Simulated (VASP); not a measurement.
# YAl2Ge2 in VASP: single point with PBEsol

Aim: the single point of YAl2Ge2 with PBEsol.

Everything below comes from runs of VASP 6.6.1. Logs are shortened: lines on timing, memory, paths and dates and some standing lists are left out, and cuts for length are marked.

**1. The cell of the first run**

The typed cell holds 5 atoms: a = 4.232 Å, b = 4.232 Å, c = 6.556 Å, α = 90.00°, β = 90.00°, γ = 60.00°.

**2. Single point, PBEsol**

INCAR

```
PREC = Accurate ; ENCUT = 520
EDIFF = 1E-7 ; ISMEAR = 0
SIGMA = 0.05 ; LREAL = F
LASPH = T ; NELM = 100
ALGO = Fast ; ISIF = 2
LWAVE = F ; LCHARG = T
GGA = PS ; LELF = T
LVHAR = T ; NBANDS = 30
```

KPOINTS

```
regular mesh
0
Gamma
  8 8 6
```

POSCAR

```
YAl2Ge2
1.0
    3.6649395557     -2.1161210559      0.0071551898
    3.6649395557      2.1161210559      0.0071551898
   -0.0128615368      0.0000000000      6.5559336649
Al Y Ge
2 1 2
Direct
    0.3333258572      0.3333258572      0.8542222178
    0.6666741428      0.6666741428      0.1457777822
    0.0000000000      0.0000000000      0.5000000000
    0.3333306517      0.3333306517      0.2439130637
    0.6666693483      0.6666693483      0.7560869363
```

Potentials or basis: VASP PAW PBE potentials, release 64 (Al, Y_sv, Ge_d).

Launch:

```console
cat potpaw_PBE.64/Al/POTCAR potpaw_PBE.64/Y_sv/POTCAR potpaw_PBE.64/Ge_d/POTCAR > POTCAR
mpirun -np 1 vasp_std > vasp.out
```

OUTCAR:

```text
PREC = Accurate
   ENCUT = 520
   EDIFF = 1E-7
   ISMEAR = 0
   LREAL = F
   LASPH = T
   NELM = 100
   ISIF = 2
   GGA = PS

 ion  position               nearest neighbor table
   1  0.333  0.333  0.854-   5 2.53   5 2.53   5 2.53   4 2.55   2 3.10   2 3.10   2 3.10   3 3.37
                             3 3.37   3 3.37
   2  0.667  0.667  0.146-   4 2.53   4 2.53   4 2.53   5 2.55   1 3.10   1 3.10   1 3.10   3 3.37
                             3 3.37   3 3.37
   3  0.000  0.000  0.500-   4 2.96   5 2.96   5 2.96   5 2.96   4 2.96   4 2.96   1 3.37   2 3.37
                             1 3.37   2 3.37   1 3.37   2 3.37
   4  0.333  0.333  0.244-   2 2.53   2 2.53   2 2.53   1 2.55   3 2.96   3 2.96   3 2.96
   5  0.667  0.667  0.756-   1 2.53   1 2.53   1 2.53   2 2.55   3 2.96   3 2.96   3 2.96

  LATTYP: Found a simple monoclinic cell.
 ALAT       =     4.2319973378
 B/A-ratio  =     1.5491376193
 C/A-ratio  =     1.0000578389
 COS(beta)  =    -0.5000289194

  Lattice vectors:

 A1 = (   3.6649395557,   2.1161210559,   0.0071551898)
 A2 = (  -0.0128615368,   0.0000000000,   6.5559336649)
 A3 = (   0.0000000000,  -4.2322421118,   0.0000000000)

Analysis of symmetry for initial positions (statically):
=====================================================================
 Subroutine PRICEL returns:
 Original cell was already a primitive cell.

 Routine SETGRP: Setting up the symmetry group for a
 simple monoclinic supercell.

 Subroutine GETGRP returns: Found  2 space group operations
 (whereof  2 operations were pure point group operations)
 out of a pool of  4 trial point group operations.

The static configuration has the point symmetry S_2 .

Analysis of symmetry for dynamics (positions and initial velocities):
=====================================================================
 Subroutine PRICEL returns:
 Original cell was already a primitive cell.

 Routine SETGRP: Setting up the symmetry group for a
 simple monoclinic supercell.

 Subroutine GETGRP returns: Found  2 space group operations
 (whereof  2 operations were pure point group operations)
 out of a pool of  4 trial point group operations.

The dynamic configuration has the point symmetry S_2 .

 Subroutine INISYM returns: Found  2 space group operations
 (whereof  2 operations are pure point group operations),
 and found     1 'primitive' translations

----------------------------------------------------------------------------------------

                                     Primitive cell

  volume of cell :     101.6889

  direct lattice vectors                    reciprocal lattice vectors
     3.664939556 -2.116121056  0.007155190     0.136427375 -0.236281378  0.000267645
     3.664939556  2.116121056  0.007155190     0.136427375  0.236281378  0.000267645
    -0.012861537  0.000000000  6.555933665    -0.000297795  0.000000000  0.152532991

  length of vectors
     4.231997338  4.231997338  6.555946281     0.272839495  0.272839495  0.152533282

  position of ions in fractional coordinates (direct lattice)
     0.333325857  0.333325857  0.854222218
     0.666674143  0.666674143  0.145777782
     0.000000000  0.000000000  0.500000000
     0.333330652  0.333330652  0.243913064
     0.666669348  0.666669348  0.756086936

  ion indices of the primitive-cell ions
   primitive index   ion index
                 1           1
                 2           2
                 3           3
                 4           4
                 5           5

----------------------------------------------------------------------------------------

 KPOINTS: regular mesh

Automatic generation of k-mesh.
 Grid dimensions read from file:
 generate k-points for:    8    8    6

 Generating k-lattice:

  Cartesian coordinates                     Fractional coordinates (reciprocal lattice)
     0.017053422 -0.029535172  0.000033456     0.125000000  0.000000000  0.000000000
     0.017053422  0.029535172  0.000033456     0.000000000  0.125000000  0.000000000
    -0.000049633  0.000000000  0.025422165     0.000000000  0.000000000  0.166666667

  Length of vectors
     0.034104937  0.034104937  0.025422214

  Shift w.r.t. Gamma in fractional coordinates (k-lattice)
     0.000000000  0.000000000  0.000000000

 Subroutine IBZKPT returns following result:
 ===========================================

 Found    196 irreducible k-points:

 Following reciprocal coordinates:
            Coordinates               Weight
  0.000000  0.000000  0.000000      1.000000
  0.125000 -0.000000  0.000000      2.000000
  0.000000 -0.125000 -0.000000      2.000000
  0.250000 -0.000000  0.000000      2.000000
  0.000000 -0.250000 -0.000000      2.000000
  0.375000 -0.000000  0.000000      2.000000
[... 16 lines left out ...]
  0.375000  0.250000  0.000000      2.000000
 -0.250000 -0.375000 -0.000000      2.000000
 [... further k-points ...]
   k-points           NKPTS =    196   k-points in BZ     NKDIM =    196   number of bands    NBANDS=     30
   number of dos      NEDOS =    301   number of ions     NIONS =      5
   total plane-waves  NPLWV =  51200
   dimension x,y,z NGX =    32 NGY =   32 NGZ =   50
   dimension x,y,z NGXF=    64 NGYF=   64 NGZF=  100
   ions per type =               2   1   2
   NGX,Y,Z   is equivalent  to a cutoff of  12.57, 12.57, 12.68 a.u.
   NGXF,Y,Z  is equivalent  to a cutoff of  25.14, 25.14, 25.36 a.u.
 SYSTEM =  unknown system
   PREC   = accura    normal or accurate (medium, high low for compatibility)
   ISTART =      0    job   : 0-new  1-cont  2-samecut
   ICHARG =      2    charge: 1-file 2-atom 10-const
   ISPIN  =      1    spin polarized calculation?
   LNONCOLLINEAR =      F non collinear calculations
   LSORBIT =      F    spin-orbit coupling
   LASPH  =      T    aspherical Exc in radial PAW
   ENCUT  =  520.0 eV  38.22 Ry    6.18 a.u.   7.87  7.87 12.19*2*pi/ulx,y,z
   NELM   =    100;   NELMIN=  2; NELMDL= -5     # of ELM steps
   EDIFF  = 0.1E-06   stopping-criterion for ELM
   LREAL  =      F    real-space projection
   EDIFFG = 0.1E-05   stopping-criterion for IOM
   NSW    =      0    number of steps for IOM
   IBRION =     -1    ionic relax: 0-MD 1-quasi-New 2-CG
   NFREE  =      0    steps in history (QN), initial steepest desc. (CG)
   ISIF   =      2    stress and relaxation
   ISYM   =      2    0-nonsym 1-usesym 2-fastsym
   POTIM  = 0.5000    time-step for ionic-motion
   TEBEG  =    0.0;   TEEND  =   0.0 temperature during run
   PSTRESS=    0.0 pullay stress
   NELECT =      45.0000    total number of electrons
   NUPDOWN=      -1.0000    fix difference up-down
   EMIN   =  10.00;   EMAX   =-10.00  energy-range for DOS
   EFERMI =   0.00;   METHOD = LEGACY
   ISMEAR =     0;   SIGMA  =   0.05  broadening in eV -4-tet -1-fermi 0-gaus
   EFERMI_NEDOS =   21; number of points for ismear=-14 and -15
   IALGO  =     68    algorithm
   IMIX   =      4    mixing-type and parameters
     AMIX     =   0.40;   BMIX     =  1.00
     AMIX_MAG =   1.60;   BMIX_MAG =  1.00
  volume/ion in A,a.u.               =      20.34       137.25
  Fermi-wavevector in a.u.,A,eV,Ry     =   1.247540  2.357509 21.175511  1.556356
  Thomas-Fermi vector in A             =   2.381668
   LORBIT       =      0    0 simple, 1 ext, 2 COOP (PROOUT), +10 PAW based schemes
   GGA     = PS    functional components
   LHFCALC =     F    Hartree Fock is set to
   AEXX    =    0.0000 exact exchange contribution
   IVDW    =     0    specifies the selected vdW correction
   LEPSILON=     F    determine dielectric tensor
   LRPA    =     F    only Hartree local field effects (RPA)
 non-spin polarized calculation
 RMM-DIIS sequential band-by-band and
 Gauss-broadening in eV      SIGMA  =   0.05
  energy-cutoff  :      520.00
  volume of cell :      101.69
 maximum number of plane-waves:      2760
   NGX = 15   NGY = 15   NGZ = 25

 number of electron      44.9999981 magnetization

 Free energy of the ion-electron system (eV)
  ---------------------------------------------------
  ext. energy  EPLUGINS =         0.00000000
  ---------------------------------------------------
  free energy    TOTEN  =       -27.12667207 eV

  energy without entropy =      -27.12379397  energy(sigma->0) =      -27.12523302

 E-fermi :   6.1807     XC(G=0): -10.4092

 val. band max:        6.1212441943   @ k =   0.0000  -0.1250   0.5000
 cond. band min:       6.1809553053   @ k =  -0.3750  -0.2500   0.1667
 fundamental gap:      0.0597111110
 Fermi energy:         6.1807267498

 k-point     1 :       0.0000    0.0000    0.0000
  band No.  band energies     occupation
      1     -36.7682      2.00000
      2     -18.2125      2.00000
      3     -18.2125      2.00000
      4     -18.1983      2.00000
      5     -18.1983      2.00000
      6     -18.1805      2.00000
[... 22 lines left out ...]
     29       7.9320      0.00000
     30       8.3997      0.00000

 k-point     2 :       0.1250   -0.0000    0.0000
  band No.  band energies     occupation
      1     -36.7674      2.00000
      2     -18.2119      2.00000
      3     -18.2109      2.00000
      4     -18.2001      2.00000
      5     -18.1975      2.00000
      6     -18.1796      2.00000
[... 22 lines left out ...]
     29       8.9166      0.00000
     30       9.2870      0.00000

 k-point     3 :       0.0000   -0.1250   -0.0000
  band No.  band energies     occupation
      1     -36.7674      2.00000
      2     -18.2119      2.00000
      3     -18.2109      2.00000
      4     -18.2001      2.00000
      5     -18.1975      2.00000
      6     -18.1796      2.00000
[... 22 lines left out ...]
     29       8.9175      0.00000
     30       9.2913      0.00000

 k-point     4 :       0.2500   -0.0000    0.0000
  band No.  band energies     occupation
      1     -36.7654      2.00000
      2     -18.2108      2.00000
      3     -18.2079      2.00000
      4     -18.2031      2.00000
      5     -18.1955      2.00000
      6     -18.1776      2.00000
[... 616 lines left out ...]
     29       9.7844      0.00000
     30      10.4934      0.00000

 k-point    23 :       0.3750    0.2500    0.0000
  band No.  band energies     occupation
      1     -36.7640      2.00000
      2     -18.2112      2.00000
      3     -18.2059      2.00000
      4     -18.2021      2.00000
      5     -18.1953      2.00000
      6     -18.1763      2.00000
[... 22 lines left out ...]
     29      10.0752      0.00000
     30      10.4356      0.00000

 k-point    24 :      -0.2500   -0.3750   -0.0000
  band No.  band energies     occupation
      1     -36.7640      2.00000
      2     -18.2112      2.00000
      3     -18.2059      2.00000
      4     -18.2021      2.00000
      5     -18.1953      2.00000
      6     -18.1763      2.00000
[... 22 lines left out ...]
     29      10.0761      0.00000
     30      10.4355      0.00000

 [... further k-points ...]

------------------------ aborting loop because EDIFF is reached ----------------------------------------

  FORCE on cell =-STRESS in cart. coord.  units (eV):
  Direction    XX          YY          ZZ          XY          YZ          ZX
  --------------------------------------------------------------------------------------
  -------------------------------------------------------------------------------------
  Total       -0.0103876     -0.0130871     -0.0098158     -0.0000029     -0.0000062     -0.0002145
  in kB       -0.1636640     -0.2061966     -0.1546551     -0.0000459     -0.0000984     -0.0033795
  external PRESSURE =      -0.1748386 kB  Pullay stress =       0.0000000 kB

 VOLUME and BASIS-vectors are now :
 -----------------------------------------------------------------------------
  energy-cutoff  :      520.00
  volume of cell :      101.69
      direct lattice vectors                 reciprocal lattice vectors
     3.664939556 -2.116121056  0.007155190     0.136427375 -0.236281378  0.000267645
     3.664939556  2.116121056  0.007155190     0.136427375  0.236281378  0.000267645
    -0.012861537  0.000000000  6.555933665    -0.000297795  0.000000000  0.152532991

 POSITION                                       TOTAL-FORCE (eV/Angst)
 -----------------------------------------------------------------------------------
      2.43225      0.00000      5.60499         0.000069     -0.000001     -0.001229
      4.88477      0.00000      0.96525        -0.000069      0.000001      0.001229
     -0.00643      0.00000      3.27797         0.000000      0.000000      0.000000
      2.44014      0.00000      1.60385         0.000139     -0.000002     -0.000141
      4.87688      0.00000      4.96640        -0.000139      0.000002      0.000141
 -----------------------------------------------------------------------------------
    total drift:                                0.000000      0.000000     -0.000000

  FREE ENERGIE OF THE ION-ELECTRON SYSTEM (eV)
  ---------------------------------------------------
  free  energy   TOTEN  =       -27.1266720671 eV

  energy  without entropy=      -27.1237939692  energy(sigma->0) =      -27.12523302
```

It took 54 min on 1 thread of AMD EPYC 7R13, shared host; peak memory 0.67 GiB.

Results:

```yaml
Free_energy: -27.1267 eV
Pressure: 0.0 GPa
Band_gap_on_the_k_mesh: zero (an odd number of electrons rules out a gap without spin polarisation)
```

Caveat: the PAW data sets were made with another functional, which shifts forces and pressure a little.
